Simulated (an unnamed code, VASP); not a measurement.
# Mg11B24C24 (V_Mg hop (2.8 A)): VASP beside the unnamed code, part 3 of 3

Aim: how closely do two programs agree when they are given the same cell, functional and k mesh? The unnamed-code run is a path of several images between two structures; VASP solves one of them, and the two are compared there.

VASP 6.6.1 and the unnamed code.

So far. Step 6 (VASP: single point, PBEsol, pair 2): The run ends at a pressure of -0.93 GPa, with forces up to 1.0 eV/Å.

**9. VASP: single point, PBEsol, pair 3**

Level of this step: PBEsol; plane waves and PAW (Mg, B, C) (VASP).

The same cell, functional and mesh now go to VASP, with its own data sets.

Input file INCAR:

```
SYSTEM = Mg11B24C24
PREC = Accurate
ENCUT = 520
EDIFF = 1E-06
NELM = 120
ISMEAR = 0
SIGMA = 0.01
LREAL = Auto
ALGO = Normal
GGA = PS
NBANDS = 136
LORBIT = 11
LWAVE = .FALSE.
LCHARG = .FALSE.
ISIF = 2
LASPH = .TRUE.
GGA_COMPAT = .FALSE.
EFERMI = MIDGAP
```

Input file POSCAR:

```
Mg11B24C24
1.0
    4.6170489593      7.1710112019      0.0000000000
   -4.6170489593      7.1710112019      0.0000000000
    0.0000000000      0.0000000000      8.2976884727
Mg B C
11 24 24
Direct
    0.9996885505      0.5002444295      0.1660352765
    0.4996640837      0.0002931607      0.1662629303
    0.9996692836      0.0002789804      0.0002482619
    0.4996641619      0.5002911858      0.0034134808
    0.9996728405      0.5002605579      0.4997559276
    0.4996713305      0.0002843800      0.4996944647
    0.9996884725      0.0002667640      0.3333816411
    0.4996417152      0.5003051260      0.5523426211
    0.9996616165      0.5002818223      0.8341091646
    0.4996647868      0.0002914814      0.8342887327
    0.9997016652      0.0002587309      0.6671958122
    0.3015677478      0.4303482752      0.1686666117
    0.8013916727      0.9299850676      0.1670805074
    0.1979460993      0.0705822777      0.1670713482
    0.6977771139      0.5702172796      0.1686550423
    0.4325850996      0.8007917214      0.0001113563
    0.9268533911      0.3009224067      0.0002031891
    0.0724737427      0.6996325676      0.0002147586
    0.5667619043      0.1997811738      0.0001189488
    0.2905390266      0.4180694049      0.4978827554
    0.8003613145      0.9304028205      0.5001042174
    0.1989784678      0.0701713000      0.5000955403
    0.7087978745      0.5824827747      0.4978710654
    0.4348958547      0.7987555441      0.3321631089
    0.9275195857      0.3037395424      0.3336196592
    0.0718043096      0.6968119769      0.3336279747
    0.5644530867      0.2018201550      0.3321719066
    0.3022580559      0.4312467249      0.8313823811
    0.8013778389      0.9299647361      0.8334147543
    0.1979590683      0.0706054264      0.8334089696
    0.6970767980      0.5693109881      0.8313706911
    0.4354292903      0.8010754021      0.6671159104
    0.9278362780      0.3028318595      0.6665276743
    0.0714889702      0.6977173307      0.6665350258
    0.5639183650      0.1994987942      0.6671236234
    0.0038025603      0.2163619264      0.1668856338
    0.5090338873      0.7195356620      0.1661526586
    0.4903148390      0.2810320247      0.1661572382
    0.9955293444      0.7841859065      0.1668917801
    0.2181954445      0.5076335709      0.9997622229
    0.7169669057      0.0057909947      0.0000570038
    0.2823802436      0.9947796634      0.0000525448
    0.7811470183      0.4929230874      0.9997552330
    0.0047345667      0.2167689221      0.5000803553
    0.5188900507      0.7306556197      0.4989921005
    0.4804594425      0.2699128339      0.4989975237
    0.9945979031      0.7837790427      0.5000855375
    0.2107961159      0.5009669613      0.3333693485
    0.7164771121      0.0074733677      0.3330098508
    0.2828719124      0.9930995988      0.3330049096
    0.7885484357      0.4995878871      0.3333612739
    0.0036739345      0.2163158208      0.8333382270
    0.5083836196      0.7185702580      0.8328477289
    0.4909585318      0.2819941027      0.8328530316
    0.9956583262      0.7842319349      0.8333436502
    0.2131305022      0.5023914591      0.6650984811
    0.7164378729      0.0067018426      0.6672042483
    0.2829109810      0.9938707367      0.6672001508
    0.7862073261      0.4981583988      0.6650922143
```

Input file KPOINTS:

```
Automatic mesh
0
Gamma
1 1 1
0 0 0
```

PAW data sets: Mg, B and C (PBE family, release 64).

On the command line:

```sh
$ export OMP_NUM_THREADS=3
$ mpirun -np 1 vasp_gam
```

The log of the run:

```text
[... set-up lines as in an earlier step ...]
 entering main loop
       N       E                     dE             d eps       ncg     rms          rms(c)
DAV:   1     0.128503578818E+04    0.12850E+04   -0.97345E+04   272   0.133E+03
DAV:   2    -0.293972229080E+03   -0.15790E+04   -0.14525E+04   416   0.290E+02
DAV:   3    -0.466052399636E+03   -0.17208E+03   -0.16856E+03   328   0.918E+01
DAV:   4    -0.471642186853E+03   -0.55898E+01   -0.55738E+01   328   0.169E+01
[...]
DAV:  13    -0.425783973464E+03   -0.33665E-05   -0.10089E-04   336   0.278E-02    0.163E-02
DAV:  14    -0.425783983524E+03   -0.10060E-04   -0.40256E-05   312   0.148E-02    0.440E-03
DAV:  15    -0.425783984468E+03   -0.94407E-06   -0.14472E-06   224   0.361E-03
   1 F= -.42578398E+03 E0= -.42578398E+03  d E =0.000000E+00
```

Hardware: 1 × NVIDIA H100 80GB HBM3 (shared with other runs) with 1 MPI rank × 3 threads of AMD EPYC 7R13 (Zen 3), shared host.

From OUTCAR (step 9):

```text
  Total       -1.1014937      6.4532961    -14.9082290      0.3679242     -0.0058268     -0.0065278
  in kB       -3.2118896     18.8174240    -43.4715009      1.0728450     -0.0169907     -0.0190348
  external PRESSURE =      -9.2886555 kB  Pullay stress =       0.0000000 kB

 POSITION                                       TOTAL-FORCE (eV/Angst)
 -----------------------------------------------------------------------------------
      2.30596     10.75604      1.37771        -0.000069      0.000536     -0.017274
      2.30562      3.58520      1.37960         0.000604     -0.000188     -0.011441
      4.61423      7.17064      0.00206        -0.000231      0.000190     -0.010894
     -0.00290      7.17069      0.02832         0.000502     -0.000024      0.050258
      2.30581     10.75604      4.14682        -0.000600      0.000192     -0.020011
      2.30569      3.58519      4.14631        -0.000533      0.000408     -0.021761
      4.61438      7.17069      2.76630         0.000092     -0.000040     -0.009483
     -0.00306      7.17063      4.58317         0.000372     -0.000325      1.037555
      2.30566     10.75611      6.92118         0.000654      0.000109     -0.012712
      2.30563      3.58519      6.92267         0.000814      0.000264     -0.009358
      4.61448      7.17073      5.53618        -0.000977     -0.000476     -0.010986
     -0.59459      5.24858      1.39954        -0.001201     -0.009373     -0.013490
     -0.59372     12.41572      1.38638         0.005394     -0.001021     -0.011077
      0.58804      1.92562      1.38631        -0.004160      0.000886     -0.010501
[...]
-----------------------------------------------------------------------------------
    total drift:                               -0.020529     -0.003927      0.007322

  FREE ENERGIE OF THE ION-ELECTRON SYSTEM (eV)
  ---------------------------------------------------
  free  energy   TOTEN  =      -425.7839844680 eV

  energy  without entropy=     -425.7839844680  energy(sigma->0) =     -425.78398447

[... 2 parts as in an earlier step ...]

[... 1 further part left out ...]
[key lines of the parts left out:]
E-fermi :   4.2924
```

The run ends at a pressure of -0.93 GPa, with forces up to 1.0 eV/Å.

**10. Side by side**

What differs besides the data sets and the points named for the pairs above, as far as they apply: the data sets hold 278 valence electrons in the unnamed code (on its default PAW (the set named soft_2) files) and 190 in VASP. Total energies have different zeros and are not compared.

Forces on 10 of the 59 atoms, those with the largest forces and the largest differences (eV/Å; atoms numbered as in POSCAR):

```
atom         unnamed x, y, z            VASP x, y, z
 Mg4     0.000, 0.000, 0.052     0.001, 0.000, 0.050
 Mg8     0.000, 0.000, 1.024     0.000, 0.000, 1.038
 B20    0.013, 0.059, -0.056    0.016, 0.049, -0.057
 B23  -0.012, -0.059, -0.056  -0.014, -0.049, -0.056
 C41  -0.003, -0.003, -0.016  -0.013, -0.022, -0.015
 C44  -0.001, -0.003, -0.015   0.006, -0.021, -0.015
 C45   0.014, -0.060, -0.035   0.013, -0.052, -0.042
 C46   -0.014, 0.060, -0.035   -0.013, 0.053, -0.042
 C47    0.000, 0.003, -0.015   -0.008, 0.020, -0.015
 C51    0.008, 0.024, -0.036    0.012, 0.036, -0.034
```

The forces differ by 4.9 meV/Å r.m.s., which is 6.1 % of the r.m.s. force of 0.080 eV/Å (both taken over all components).

**11. Summary of results**

```
r.m.s. force difference (single point, PBEsol, pair 1) : 4.7 meV/Å
r.m.s. force difference (single point, PBEsol, pair 2) : 4.9 meV/Å
r.m.s. force difference (single point, PBEsol, pair 3) : 4.9 meV/Å
```

**Reading.** The r.m.s. force difference is 4.9 meV/Å (single point, PBEsol, pair 3), within the 12 meV/Å picked in this series as the mark of a large difference. The data sets hold unlike numbers of valence electrons (278 in the unnamed code and 190 in VASP), so part of the differences may come from the potentials. 4 further pairs of this series are not shown here. How closely two codes agree says nothing of how well the functional describes the real material.

[Lines on the potential files, build, host, timing and source positions are cut from VASP's logs without a mark.]

[Logs are printed without paths, hosts, clocks, repeated set-up lines and the standing remarks that a program may print on its own settings, such as how far it seeks lower states.]

[Hosts, paths, dates, database ids (printed as entryN), source tags and the programs' standing remarks are cut or masked in the printed files.]

[VASP runs that did not converge can be left out without a line of their own.]
